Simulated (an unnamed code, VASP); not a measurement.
# Ta2PdSe6: VASP beside the unnamed code, part 2 of 3

Wanted: the spread between two codes on one cell, functional and k mesh. The cell is taken from a series of VASP runs on this material, whose earlier steps may have relaxed, scaled or displaced it; both programs get it as it stands.

VASP 6.6.1 and the unnamed code.

So far. Step 2 (VASP: band structure, LDA): The run ends at a pressure of -3.35 GPa, with forces up to 0.031 eV/Å.

## Step 3: unnamed code: band structure, LDA

Level of this step: the unnamed code beside VASP: Kohn-Sham DFT, plane waves, LDA (unnamed code).

The unnamed code runs on its default PAW (the set named soft_2) files.

The same cell, functional (in two slightly different forms), mesh and smearing now go to the unnamed code, which takes its cutoff from its data sets.

Contents of input.yaml:

```yaml
crystal:
  lattice:
    - [6.568968, -1.699834, 0.0]
    - [6.568968, 1.699834, 0.0]
    - [-5.094316, 0.0, 9.467849]
  atoms:
    - { symbol: Ta, position: [0.6773901196, 0.6773901196, 0.2895620283] }
    - { symbol: Ta, position: [0.3226098804, 0.3226098804, 0.7104379717] }
    - { symbol: Pd, position: [0.0, 0.0, 0.0] }
    - { symbol: Se, position: [0.2112206589, 0.2112206589, 0.1307840231] }
    - { symbol: Se, position: [0.7887793411, 0.7887793411, 0.8692159769] }
    - { symbol: Se, position: [0.6676103896, 0.6676103896, 0.5381138066] }
    - { symbol: Se, position: [0.0111043825, 0.0111043825, 0.2343583461] }
    - { symbol: Se, position: [0.9888956175, 0.9888956175, 0.7656416539] }
    - { symbol: Se, position: [0.3323896104, 0.3323896104, 0.4618861934] }
hamiltonian:
  xc: lda
  pseudopotentials: { kind: paw }
kpoints:
  mp_grid: { grid: [12, 12, 4] }
  band_path:
    path:
      - [0.0, 0.0, 0.5]
      - [0.0, 0.0, 0.3913]
      - [0.0, 0.0, 0.26087]
      - [0.0, 0.0, 0.13043]
      - [0.0, 0.0, 0.0]
      - [0.0, -0.08696, 0.0]
      - [0.0, -0.21739, 0.0]
      - [0.0, -0.34783, 0.0]
      - [0.0, -0.47826, 0.0]
      - [0.0, -0.43478, 0.43478]
      - [0.0, -0.30435, 0.30435]
      - [0.0, -0.17391, 0.17391]
      - [0.0, -0.04348, 0.04348]
      - [0.04348, 0.04348, -0.04348]
      - [0.17391, 0.17391, -0.17391]
      - [0.30435, 0.30435, -0.30435]
      - [0.43478, 0.43478, -0.43478]
      - [0.47826, 0.47826, 0.0]
      - [0.34783, 0.34783, 0.0]
      - [0.21739, 0.21739, 0.0]
      - [0.08696, 0.08696, 0.0]
      - [0.0, 0.0, 0.0]
      - [0.13043, 0.0, -0.13043]
      - [0.26087, 0.0, -0.26087]
      - [0.3913, 0.0, -0.3913]
      - [0.5, 0.0, -0.5]
      - [0.3913, 0.0, 0.0]
      - [0.26087, 0.0, 0.0]
      - [0.13043, 0.0, 0.0]
      - [0.0, 0.0, 0.0]
    npoints: 1
scf:
  occupations: { method: gaussian, width: 0.02 }
  n_extra_bands: 10
output:
  forces: true
  stress: true
  eigenvalues: true
```

Run with:

```console
dft run input.yaml --threads 4 --pin off --max-ram 9216MiB --backend cpu --events-out ev --progress --plain --runs-dir out
```

Numbers of over 12 decimals in the logs are rounded to 6 here.

Log:

```text
basis.fft_grid_basis auto: the FFT boxes are laid along the combinations [[1, -1, 0], [0, 1, 0], [1, 0, 1]] of the cell's own vectors, 3.400, 6.785 and 9.732 Å long. The dense box has 24×48×72 points. Along the cell's own vectors, as sized, it would have 48×48×72, 2.00 times as many. Of the 4 symmetry operations that the crystal satisfies within crystal.symmetry.tolerance (time reversal apart; of a slab, those that k [...]
scf.n_extra_bands = 10 over 70 filled bands (N_el = 140.0): the run solves 80 bands
Engine: dft, aarch64-unknown-linux-gnu
Pseudopotentials: kind: paw
Pseudopotential: Ta, paw, valence charge 13, recommended cutoff 420 eV (normal), Ta.paw
Pseudopotential: Pd, paw, valence charge 18, recommended cutoff 420 eV (normal), Pd.paw
Pseudopotential: Se, paw, valence charge 16, recommended cutoff 420 eV (normal), Se.paw
Functional definition: SPW92
  exchange = slater_x
  correlation = pw_c
Crystal: 9 atoms, lattice volume = 211.439 Å³
Basis set: ecut = 420 eV, 4155 PW (Γ), FFT grids on a1−a2, a2, a1+a3
Bands: 80, of which v1, the nominal top of the filled ones, is band 70 counted from 1 (69 counted from 0)
Symmetry: 4 space group operations
Space group: C2/m (ITA 12), of the structure as read, at distance tolerance 6.0e-5 Å
k-points: 164 of 576
Non-local potential: Ta, projectors of the file, l = 0: 3, l = 1: 2, l = 2: 2, l = 3: 1
Non-local potential: Pd, projectors of the file, l = 0: 2, l = 1: 2, l = 2: 2, l = 3: 1
Non-local potential: Se, projectors of the file, l = 0: 2, l = 1: 2, l = 2: 3, l = 3: 1
PAW form: soft (Blöchl's): semilocal exchange-correlation on the pseudo side does not see the compensation charge
PAW frozen core: Ta, regenerated for the run's functional, and the local potential with it (the file was generated under x = pbe(κ = 0.804, μ = 0.219515), c = pbe(β = 0.066725))
PAW frozen core: Pd, regenerated for the run's functional, and the local potential with it (the file was generated under x = pbe(κ = 0.804, μ = 0.219515), c = pbe(β = 0.066725))
PAW frozen core: Se, regenerated for the run's functional, and the local potential with it (the file was generated under x = pbe(κ = 0.804, μ = 0.219515), c = pbe(β = 0.066725))
PAW one-centre angular grid: Ta, 590 points (default); XC on 64 Gauss nodes
PAW one-centre angular grid: Pd, 590 points (default); XC on 64 Gauss nodes
PAW one-centre angular grid: Se, 590 points (default); XC on 64 Gauss nodes
Initial density: superposition of atomic densities (neutral atoms: chi_scale 0, normalization atom), corrected by the library's trained network
Initial wavefunctions: pseudopotential atomic-orbital guess
Functional: x = slater, c = lda
SCF iter   1: F=—  HF=-58515.475020 eV  |F-HF|=—  |Δ(HF+E_count)|=         —  Δρ=7.30e-3  dr2=1.33e-1  ethr=1.77e-3  ⟨swp⟩=6.1  Hψ=44717  notcnv=0  defer=14
preconditioner: auto → LDOS  [metal: Δε(μ)=0.007 eV  Ē_g=7.637 eV  σ=0.020 eV  W_gap=0.18  n_scr=62 (ndim 8)  ℏωp=19.1 eV  f_vac=0.129  D(μ)=2.28/eV (n_scr^D=10)  β→1.0]
SCF iter   2: F=—  HF=-58515.487934 eV  |F-HF|=—  |Δ(HF+E_count)|=   1.29e-2  Δρ=6.59e-3  dr2=1.62e-1  ethr=9.49e-5  ⟨swp⟩=3.0  Hψ=28967  notcnv=0  defer=605
SCF iter   3: F=—  HF=-58515.462676 eV  |F-HF|=—  |Δ(HF+E_count)|=   2.53e-2  Δρ=3.80e-3  dr2=4.24e-2  ethr=9.49e-5  ⟨swp⟩=3.0  Hψ=25946  notcnv=0  defer=605
SCF iter   4: F=—  HF=-58515.455864 eV  |F-HF|=—  |Δ(HF+E_count)|=   6.81e-3  Δρ=7.78e-4  dr2=4.94e-3  ethr=3.03e-5  ⟨swp⟩=2.0  Hψ=24562  notcnv=0  defer=602
SCF iter   5: F=—  HF=-58515.455050 eV  |F-HF|=—  |Δ(HF+E_count)|=   8.14e-4  Δρ=1.35e-4  dr2=5.48e-5  ethr=3.53e-6  ⟨swp⟩=2.0  Hψ=16761  notcnv=0  defer=599
SCF iter   6: F=—  HF=-58515.455110 eV  |F-HF|=—  |Δ(HF+E_count)|=   5.99e-5  Δρ=4.89e-5  dr2=5.86e-6  ethr=3.92e-8  ⟨swp⟩=2.0  Hψ=23432  notcnv=0  defer=596
SCF iter   7: F=—  HF=-58515.455109 eV  |F-HF|=—  |Δ(HF+E_count)|=   4.82e-7  Δρ=1.63e-5  dr2=8.71e-7  ethr=4.19e-9  ⟨swp⟩=2.0  Hψ=17055  notcnv=0  defer=596
SCF iter   8: F=—  HF=-58515.455109 eV  |F-HF|=—  |Δ(HF+E_count)|=   4.98e-8  Δρ=6.21e-6  dr2=1.29e-7  ethr=6.22e-10  ⟨swp⟩=2.0  Hψ=16111  notcnv=0  defer=596
SCF iter   9: F=-58515.455109 eV  HF=-58515.455109 eV  |F-HF|=1.77e-8  |Δ(HF+E_count)|=   7.01e-9  Δρ=2.12e-6  dr2=2.29e-8  ethr=7.14e-11  ⟨swp⟩=9.1  Hψ=47072  notcnv=0
SCF 1 converged in 9 iterations: F = -58515.455109 eV  dr2 = 2.29e-8
  greatest PAW one-centre occupation: 1.000 electrons in one spin orbital (limit 2), on the Ta atom at site 1 (counted from 0), in its partial waves of l = 0
NSCF: frozen V_eff on 30 k-points
SCF converged after 9 iterations
Free energy (F): -58515.455109 eV
Harris-Foulkes:  -58515.455109 eV  (|F-HF|=1.77e-8)
Internal energy: -58515.454587 eV  (E = F + TS)
E sigma→0 (E₀):  -58515.454848 eV
Entropy (-TS):   -0.000522 eV (-0.058 meV/atom)
Fermi energy:    9.605186 eV
--- Per-component energies (eV) ---
  E_band       = -2956.809420
  E_kinetic    = 1960.049604
  E_local      = -20949.338317  (includes V_loc(G=0)·N_el)
  E_nonlocal   = -3270.551071
  E_hartree    = 9901.355497
  E_xc         = -1223.361307
  E_vxc        = -1211.053617  (∫ρ·V_xc dr)
  E_paw        = -30882.908617  (= ΣΔE_a)
  E_vpaw       = 711.375344  (= ΣTr[D̂ρ^β])
  E_aug_tail   = -0.003075  (compensation charges beyond the density's cutoff)
  E_ewald      = -14065.200015
  E_core_change = 14.502713  (= ΣΔE_core)
  E_smearing   = -0.000522  (= −TS)
  E_closure    = 0.000000  (closes the sum)
  Σ components = -58515.455109   (vs F -58515.455109, Δ=0.00e0)
--- Forces (eV/Å), atoms counted from 1 ---
  atom   1  Ta    -0.00647117     0.00000000     0.03558325
  atom   2  Ta     0.00647117    -0.00000000    -0.03558325
  atom   3  Pd     0.00000000     0.00000000    -0.00000000
  atom   4  Se    -0.03314970    -0.00000000     0.01576335
  atom   5  Se     0.03314970     0.00000000    -0.01576335
  atom   6  Se     0.04187158     0.00000000     0.04437883
  atom   7  Se     0.06701507    -0.00000000    -0.00277276
  atom   8  Se    -0.06701507     0.00000000     0.00277276
  atom   9  Se    -0.04187158    -0.00000000    -0.04437883
  max |Σ_I F_I| component: 0.00e0 eV/Å
--- Stress (GPa, compression-positive) ---
       -1.999094      -0.000000      -0.498703
       -0.000000      -4.287976       0.000000
       -0.498703       0.000000      -4.690551
  P = ⅓ Tr σ = -3.6592 GPa (-36.592 kbar)
--- Band table (eV; the first three rows and the last of 164) ---
  k-point 0: bands = [... 66 lower, 8.5325, 8.9451, 9.5936, 9.6033, 10.0285, 10.9517, 11.2954, 11.4540, ... 6 higher]
  k-point 1: bands = [... 66 lower, 8.5794, 8.8301, 9.3401, 9.7447, 10.1997, 10.5945, 10.8501, 11.7719, ... 6 higher]
  k-point 2: bands = [... 66 lower, 8.7815, 8.9110, 8.9203, 10.0049, 10.0194, 10.3104, 10.6944, 11.7059, ... 6 higher]
  k-point 163: bands = [... 66 lower, 8.2948, 8.4851, 9.5409, 9.6860, 9.9689, 10.2762, 11.4020, 11.4554, ... 6 higher]
```

Run time: 59 s. Hardware: 4 threads of Arm Neoverse V2, shared host; peak memory 1.9 GiB; 3.5 min of CPU time.

## Step 4: Side by side

Known differences besides the potentials themselves: the two LDA forms differ slightly; the data sets hold 140 valence electrons in the unnamed code (default PAW (the set named soft_2) files) and 68 in VASP; the cutoff is 420 eV in the unnamed code and 400 eV in VASP; VASP's log shows a relativistic correction to its local exchange, the unnamed code's none. Total energies have different zeros and are not compared.

Both answers:

| quantity | unnamed code | VASP | difference |
| --- | --- | --- | --- |
| pressure (GPa) | -3.66 | -3.35 | -0.31 |

At this near-relaxed geometry the largest component of a force difference is 66 meV/Å. Levels from 3 eV below to 2 eV above the Fermi level differ by 6 meV r.m.s. and 14 meV at most; each VASP level is matched to the nearest of the unnamed code, which flatters the figure a little.

## Step 5: What the set-up changes

Further runs change the set-up of one program: the unnamed code's method, potentials or start, or VASP's data sets, cutoff or form of LDA. The table gives the unnamed code less VASP for each quantity, since a change that brings one quantity closer may part another.

| run | r.m.s. force difference (meV/Å) | pressure (GPa) |
| --- | --- | --- |
| as above | 28 | -0.31 |
| cores kept as stored | 24 | -0.26 |
| unnamed code's larger PAW set (cutoff 720 eV) | 26 | -0.27 |

Wall times of the further runs, in the table's order: the unnamed code 53 s and the unnamed code 3.7 min, on 4 threads of Arm Neoverse V2, shared host.

## Step 6: unnamed code: band structure, LDA, spin-orbit coupling

With cell and atoms fixed, the geometry can't cause a difference; cores, projectors, grids and the points listed under the comparison can.

The cell is taken from a series of VASP runs on this material, whose earlier steps may have relaxed, scaled or displaced it; both programs get it as it stands.

input.yaml, the sections that differ from step 3:

```yaml
hamiltonian:
  xc: lda
  pseudopotentials: { kind: paw_fr }
magnetization:
  noncollinear: true
  spin_orbit: true
kpoints:
  mp_grid: { grid: [8, 8, 4] }
  band_path:
    path:
      - [0.0, 0.0, 0.5]
      - [0.0, 0.0, 0.4]
      - [0.0, 0.0, 0.26667]
      - [0.0, 0.0, 0.13333]
      - [0.0, 0.0, 0.0]
      - [0.0, -0.1, 0.0]
      - [0.0, -0.2, 0.0]
      - [0.0, -0.33333, 0.0]
      - [0.0, -0.46667, 0.0]
      - [0.0, -0.43333, 0.43333]
      - [0.0, -0.3, 0.3]
      - [0.0, -0.16667, 0.16667]
      - [0.0, -0.06667, 0.06667]
      - [0.03333, 0.03333, -0.03333]
      - [0.16667, 0.16667, -0.16667]
      - [0.3, 0.3, -0.3]
      - [0.43333, 0.43333, -0.43333]
      - [0.46667, 0.46667, 0.0]
      - [0.36667, 0.36667, 0.0]
      - [0.23333, 0.23333, 0.0]
      - [0.1, 0.1, 0.0]
      - [0.0, 0.0, 0.0]
      - [0.13333, 0.0, -0.13333]
      - [0.26667, 0.0, -0.26667]
      - [0.36667, 0.0, -0.36667]
      - [0.5, 0.0, -0.5]
      - [0.4, 0.0, 0.0]
      - [0.26667, 0.0, 0.0]
      - [0.13333, 0.0, 0.0]
      - [0.0, 0.0, 0.0]
    npoints: 1
scf:
  occupations: { method: gaussian, width: 0.02 }
  n_extra_bands: 20
# crystal, output: as in step 3
```

Log:

```text
[...]
non-collinear run that drives no moment, with spin-orbit: no starting moment large enough to seed its density (crystal.atoms[].spin), no starting occupations that ask for one, no magnetisation constraint and no magnetic field, so the semilocal B_xc is pinned to zero
Crystal: 9 atoms, lattice volume = 211.439 Å³
[...]
k-point 1: bands = [... 136 lower, 9.3473, 9.3473, 9.7692, 9.7692, 10.1939, 10.1939, 10.6069, 10.6069, ... 16 higher]
  k-point 2: bands = [... 136 lower, 8.9745, 8.9745, 10.0187, 10.0187, 10.0302, 10.0302, 10.3064, 10.3064, ... 16 higher]
  k-point 77: bands = [... 136 lower, 9.5202, 9.5202, 9.7410, 9.7410, 9.9565, 9.9565, 10.3091, 10.3091, ... 16 higher]
[key lines of the parts left out:]
SCF converged after 12 iterations
Magnetization: |M| = 0.0000 μB,  M = (+0.0000, +0.0000, +0.0000) μB
Free energy (F): -58561.701092 eV
Fermi energy:    9.633502 eV
P = ⅓ Tr σ = -3.8058 GPa (-38.058 kbar)
```

Elapsed: 6.6 min, on 4 threads; peak memory 4.4 GiB.

(Continued in part 3 of 3.)

[Lines on the potential files, build, host, timing and source positions are cut from VASP's logs without a mark.]

[Logs are printed without paths, hosts, clocks, repeated set-up lines and the standing remarks that a program may print on its own settings, such as how far it seeks lower states.]

[Hosts, paths, dates, database ids (printed as entryN), source tags and the programs' standing remarks are cut or masked in the printed files.]
